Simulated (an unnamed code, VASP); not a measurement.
# Cross-check of ZnS between VASP and the unnamed code, part 2 of 2

Wanted: the spread between two codes on one cell, functional and k mesh. The cell is taken from a series of runs on this material, whose earlier steps may have relaxed, scaled, displaced or heated it; both programs get it as it stands.

VASP 6.6.1 and the unnamed code.

So far: The structure; VASP: zone-centre phonons, PBE.

### 3. The unnamed code: zone-centre phonons, PBE

Level of this step: the unnamed code beside VASP: Kohn-Sham DFT, plane waves, PBE (unnamed code).

The unnamed code runs on its PAW soft_1 files.

The same cell, functional and mesh now go to the unnamed code, which takes its cutoff from its data sets.

File input.yaml:

```yaml
crystal:
  lattice:
    - [0.0, 2.6836606295, 2.8307040897]
    - [2.6836606295, 0.0, 2.8307040897]
    - [2.6836606295, 2.6836606295, 0.0]
  atoms:
    - { symbol: S, position: [0.0, 0.0, 0.0] }
    - { symbol: Zn, position: [0.75, 0.75, 0.75] }
kpoints:
  mp_grid: { grid: [12, 12, 12] }
hamiltonian:
  xc: pbe
  pseudopotentials: { kind: paw, paw: { folder: soft_1 } }
scf:
  occupations: { method: fixed }
output:
  eigenvalues: true
phonons:
  method: dfpt
  dielectric: true
  rigid_motions: translations
```

Command:

```console
$ dft run input.yaml --threads 4 --pin off --max-ram 10240MiB --backend cpu --events-out ev --progress --plain --runs-dir out
```

Numbers of over 12 decimals in the logs are rounded to 6 here.

Log:

```text
Engine: dft, x86_64-unknown-linux-gnu
Pseudopotentials: kind: paw
Pseudopotential: S, paw, valence charge 6, recommended cutoff 420 eV (normal), soft_1/S.paw
Pseudopotential: Zn, paw, valence charge 12, recommended cutoff 420 eV (normal), soft_1/Zn.paw
Functional definition: PBE
  parameter kappa = 0.804
  parameter beta = 0.066725
  exchange = pbe_x(kappa = kappa, mu = beta*pi^2/3)
  correlation = pbe_c(beta = beta)
Crystal: 2 atoms, lattice volume = 40.774 Å³
Basis set: ecut = 420 eV, 789 PW (Γ), exchange–correlation on 54×54×54 points (8 copies of the dense FFT grid, shifted against one another)
Bands: 13, of which v1, the nominal top of the filled ones, is band 9 counted from 1 (8 counted from 0)
Symmetry: 8 space group operations
k-points: 868 of 1728 (irreducible under 1 space group operation, time reversal used)
Non-local potential: S, projectors of the file, l = 0: 2, l = 1: 2, l = 2: 1
Non-local potential: Zn, projectors of the file, l = 0: 2, l = 1: 2, l = 2: 3, l = 3: 1
PAW form: soft (Blöchl's): semilocal exchange-correlation on the pseudo side does not see the compensation charge
PAW one-centre angular grid: S, 110 points (default); XC on 64 Gauss nodes
PAW one-centre angular grid: Zn, 590 points (default); XC on 64 Gauss nodes
Initial density: superposition of atomic densities (chi_scale 0.1, normalization cell, long waves kept (reshape's long-wave potential 0.00 eV rms))
Initial wavefunctions: pseudopotential atomic-orbital guess
Functional: x = pbe(κ = 0.804, μ = 0.219515), c = pbe(β = 0.066725)
SCF iter   1: F=—  HF=-4222.818272 eV  |F-HF|=—  |Δ(HF+E_count)|=         —  Δρ=4.12e-2  dr2=4.15e-1  ethr=3.10e-3  ⟨swp⟩=5.1  Hψ=67363  notcnv=0  defer=1692
preconditioner: auto → none  [insulator: Δε(μ)=2.087 eV  Ē_g=12.401 eV  n_scr=14 (ndim 8)  ℏωp=24.7 eV  f_vac=0.000  ε∞_Penn≈5.0]
SCF iter   2: F=—  HF=-4222.736237 eV  |F-HF|=—  |Δ(HF+E_count)|=   8.20e-2  Δρ=1.41e-2  dr2=4.59e-2  ethr=2.30e-3  ⟨swp⟩=2.0  Hψ=26942  notcnv=0  defer=1702
SCF iter   3: F=—  HF=-4222.727712 eV  |F-HF|=—  |Δ(HF+E_count)|=   8.53e-3  Δρ=1.03e-2  dr2=2.11e-2  ethr=2.55e-4  ⟨swp⟩=2.0  Hψ=19998  notcnv=0  defer=1734
SCF iter   4: F=—  HF=-4222.724518 eV  |F-HF|=—  |Δ(HF+E_count)|=   3.19e-3  Δρ=2.37e-3  dr2=1.73e-3  ethr=1.17e-4  ⟨swp⟩=2.0  Hψ=26878  notcnv=0  defer=1734
SCF iter   5: F=—  HF=-4222.724437 eV  |F-HF|=—  |Δ(HF+E_count)|=   8.06e-5  Δρ=6.18e-4  dr2=8.81e-5  ethr=9.60e-6  ⟨swp⟩=2.2  Hψ=18908  notcnv=0  defer=1734
SCF iter   6: F=—  HF=-4222.724476 eV  |F-HF|=—  |Δ(HF+E_count)|=   3.92e-5  Δρ=8.96e-5  dr2=1.54e-6  ethr=4.89e-7  ⟨swp⟩=2.7  Hψ=19716  notcnv=0  defer=1046
SCF iter   7: F=—  HF=-4222.724477 eV  |F-HF|=—  |Δ(HF+E_count)|=   3.77e-7  Δρ=1.11e-5  dr2=3.66e-8  ethr=8.55e-9  ⟨swp⟩=2.0  Hψ=17675  notcnv=0
SCF iter   8: F=—  HF=-4222.724477 eV  |F-HF|=—  |Δ(HF+E_count)|=   9.30e-9  Δρ=9.83e-7  dr2=3.54e-10  ethr=2.03e-10  ⟨swp⟩=2.0  Hψ=18354  notcnv=0
SCF iter   9: F=-4222.724477 eV  HF=-4222.724477 eV  |F-HF|=4.55e-11  |Δ(HF+E_count)|=  1.25e-10  Δρ=3.21e-7  dr2=1.78e-11  ethr=1.00e-12  ⟨swp⟩=9.2  Hψ=85134  notcnv=0
SCF 1 converged in 9 iterations: F = -4222.724477 eV  dr2 = 1.78e-11
  greatest PAW one-centre occupation: 0.984 electrons in one spin orbital (limit 2), on the Zn atom at site 1 (counted from 0), in its partial waves of l = 2
NSCF: frozen V_eff on 3 k-points
DFPT response loops at Γ: preconditioner auto → none (the input reference at scf.mixing.eps_inf says where Resta's filter doesn't serve); β = 0.50; Broyden in place of MSR1
── the response to a field inside a basis, on 12×12×12 k-points: an SCF that follows is theirs, and a resumed run solves both again ──
Bands: 10, of which v1, the nominal top of the filled ones, is band 9 counted from 1 (8 counted from 0)
k-points: 468 of 1728 (irreducible under 2 space group operations, time reversal used)
Initial density: handed on by an earlier stage of this run
Initial wavefunctions: pseudopotential atomic-orbital guess (no wavefunctions were taken with the density)
Eigensolver: Dense (468 Hₖ)
SCF iter   1: F=—  HF=-4222.724920 eV  |F-HF|=—  |Δ(HF+E_count)|=         —  Δρ=3.49e-4  dr2=1.82e-5  ethr=1.00e-1
preconditioner: auto → none  [insulator: Δε(μ)=2.047 eV  Ē_g=9.696 eV  n_scr=14 (ndim 8)  ℏωp=24.7 eV  f_vac=0.029  ε∞_Penn≈7.5]
SCF iter   2: F=—  HF=-4222.724916 eV  |F-HF|=—  |Δ(HF+E_count)|=   4.34e-6  Δρ=3.92e-4  dr2=2.70e-5  ethr=1.01e-7
SCF iter   3: F=—  HF=-4222.724930 eV  |F-HF|=—  |Δ(HF+E_count)|=   1.45e-5  Δρ=3.60e-4  dr2=3.11e-5  ethr=1.01e-7
SCF iter   4: F=-4222.724915 eV  HF=-4222.724915 eV  |F-HF|=1.82e-8  |Δ(HF+E_count)|=   1.54e-5  Δρ=1.66e-5  dr2=5.76e-8  ethr=1.01e-7
SCF 1 converged in 4 iterations: F = -4222.724915 eV  dr2 = 5.76e-8
  greatest PAW one-centre occupation: 0.983 electrons in one spin orbital (limit 2), on the Zn atom at site 1 (counted from 0), in its partial waves of l = 2
DFPT response loops at Γ: mixed as the last ones told, above
SCF converged after 9 iterations
Free energy (F): -4222.724477 eV
Harris-Foulkes:  -4222.724477 eV  (|F-HF|=4.55e-11)
Internal energy: -4222.724477 eV  (E = F + TS)
E sigma→0 (E₀):  -4222.724477 eV
Fermi energy:    5.415797 eV
--- Per-component energies (eV) ---
  E_band       = -0.806746
  E_kinetic    = 252.219023
  E_local      = -2287.837186  (includes V_loc(G=0)·N_el)
  E_nonlocal   = 854.960571
  E_hartree    = 871.584589
  E_xc         = -166.930780
  E_vxc        = -133.160905  (∫ρ·V_xc dr)
  E_paw        = -2506.586151  (= ΣΔE_a)
  E_vpaw       = -430.156937  (= ΣTr[D̂ρ^β])
  E_aug_tail   = -0.000268  (compensation charges beyond the density's cutoff)
  E_ewald      = -1240.134274
  E_smearing   = -0.000000  (= −TS)
  E_closure    = 0.000000  (closes the sum)
  Σ components = -4222.724477   (vs F -4222.724477, Δ=0.00e0)
--- Band table (eV; the first three rows and the last of 868) ---
  k-point 0: bands = [... 5 lower, -0.3976, 5.2122, 5.4158, 5.4158, 7.3018, 11.7605, 11.7605, 11.7611]
  k-point 1: bands = [... 5 lower, -0.3991, 4.7514, 5.2246, 5.3577, 7.7741, 11.6496, 11.8818, 11.8911]
  k-point 2: bands = [... 5 lower, -0.4021, 3.6994, 5.0309, 5.2073, 8.4268, 11.6316, 12.1560, 12.1769]
  k-point 867: bands = [... 5 lower, -0.2136, 0.2851, 4.3868, 4.6786, 8.5473, 12.1021, 12.4980, 14.0968]
--- Phonons (Γ-DFPT): 4 representative perturbations + reference, on 868 of 1728 k-points (Σ response iterations 13) ---
  k mesh reduced under 1 symmetry operation, with k and −k counted as one. Each operation leaves every solved perturbation unchanged. A smaller set is not considered because the run solves the response to a homogeneous field
  ASR residual: 2.613e-4 → 0.000e0 eV/Å²; symmetrization residual: 8.086e-6 eV/Å²
  ASR residual per site (eV/Å²): 6.76e-5 2.61e-4
  Γ frequencies (cm⁻¹): 0.00 0.00 0.00 252.30 252.30 257.28
  ε∞ (high-frequency dielectric tensor):
        5.898398    -0.000000    -0.000000
       -0.000000     5.898398    -0.000000
       -0.000000    -0.000000     6.110605
  ε⁰ (static dielectric tensor: ions relaxed, cell fixed):
        9.389502    -0.000000    -0.000000
       -0.000000     9.389502     0.000000
       -0.000000     0.000000     9.966699
  ε⁰ − ε∞ (ionic part):
        3.491104    -0.000000    -0.000000
       -0.000000     3.491104     0.000000
       -0.000000     0.000000     3.856093
  softest optical mode at Γ: 252.30 cm⁻¹; the repairs (sum rule, projections) moved no ω² at Γ by more than (1.22 cm⁻¹)²
  Born effective charges Z* (e; rows j = field, columns β = displacement):
    site 0:
        -1.99024    0.00000    0.00000
         0.00000   -1.99024   -0.00000
         0.00000    0.00000   -2.13300
    site 1:
         1.99024   -0.00000   -0.00000
        -0.00000    1.99024    0.00000
        -0.00000   -0.00000    2.13300
  Z* charge neutrality: 1.021e-3 e pre-enforcement
  solved inside a basis spanned on kpoints, on 12×12×12 k-points, its susceptibility summed on 16×16×16: ε∞ is read to err by 1.6e-2, Z* by 1.3e-2 e (field_mesh: kpoints solves on kpoints); Z* is corrected for what the basis lacks
  optical modes at Γ without the LO–TO term, one row a degenerate level:
      ω (cm⁻¹)  modes    IR ((D/Å)²/amu)
        252.30      2             8.4964
        257.28      1             4.8795
  optical modes at Γ + LO–TO along q̂ = [1.0000, 0.0000, 0.0000]:
      ω (cm⁻¹)  modes    IR ((D/Å)²/amu)
        252.30      1             4.2482
        257.28      1             4.8795
        318.32      1             4.2482
  optical modes at Γ + LO–TO along q̂ = [0.0000, 1.0000, 0.0000]:
      ω (cm⁻¹)  modes    IR ((D/Å)²/amu)
        252.30      1             4.2482
        257.28      1             4.8795
        318.32      1             4.2482
  optical modes at Γ + LO–TO along q̂ = [0.0000, 0.0000, 1.0000]:
      ω (cm⁻¹)  modes    IR ((D/Å)²/amu)
        252.30      2             8.4964
        328.58      1             4.8795
```

The job ended after 2.2 min (4 threads of Intel Xeon Platinum 8259CL at 2.50GHz (Skylake/Cascade Lake), shared host; peak memory 1.9 GiB).

### 4. Side by side

Known differences besides the potentials themselves: fixed occupations in the unnamed code, narrow Gaussian smearing in VASP; VASP's response is taken on the typed mesh, the unnamed code refines its own for the field response alone; the cutoff is 420 eV in the unnamed code and 500 eV in VASP. Total energies have different zeros and are not compared.

The two programs side by side:

| quantity | unnamed code | VASP | difference |
| --- | --- | --- | --- |
| ε∞ xx | 5.90 | 5.89 | +0.06 % |
| ε∞ yy | 5.90 | 5.89 | +0.06 % |
| ε∞ zz | 6.11 | 6.10 | +0.19 % |
| Born charge of S1 (mean of the diagonal) (e) | -2.04 | -2.05 | +0.02 |
| Born charge of Zn2 (mean of the diagonal) (e) | 2.04 | 2.05 | -0.02 |
| optical mode 1 to 2 (cm⁻¹) | 252.3 | 252.5 | -0.10 % |
| optical mode 3 (cm⁻¹) | 257.3 | 257.7 | -0.15 % |

Modes are paired by rising frequency, not by their patterns, so a pair may set unlike modes beside each other; they are those without the splitting of longitudinal modes.

### 5. Summary of results

| Quantity | Value |
| --- | --- |
| r.m.s. difference of the optical zone-centre modes, each program's sorted by frequency (zone-centre phonons, PBE) | 0.30 cm⁻¹ |

**Reading.** The r.m.s. difference of the optical zone-centre modes, each program's sorted by frequency is 0.30 cm⁻¹ (zone-centre phonons, PBE). How closely two codes agree says nothing of how well the functional describes the real material.

[Lines on the potential files, build, host, timing and source positions are cut from VASP's logs without a mark.]

[Logs are printed without paths, hosts, clocks, repeated set-up lines and the standing remarks that a program may print on its own settings, such as how far it seeks lower states.]

[Hosts, paths, dates, database ids (printed as entryN), source tags and the programs' standing remarks are cut or masked in the printed files.]

[VASP runs that did not converge can be left out without a line of their own.]
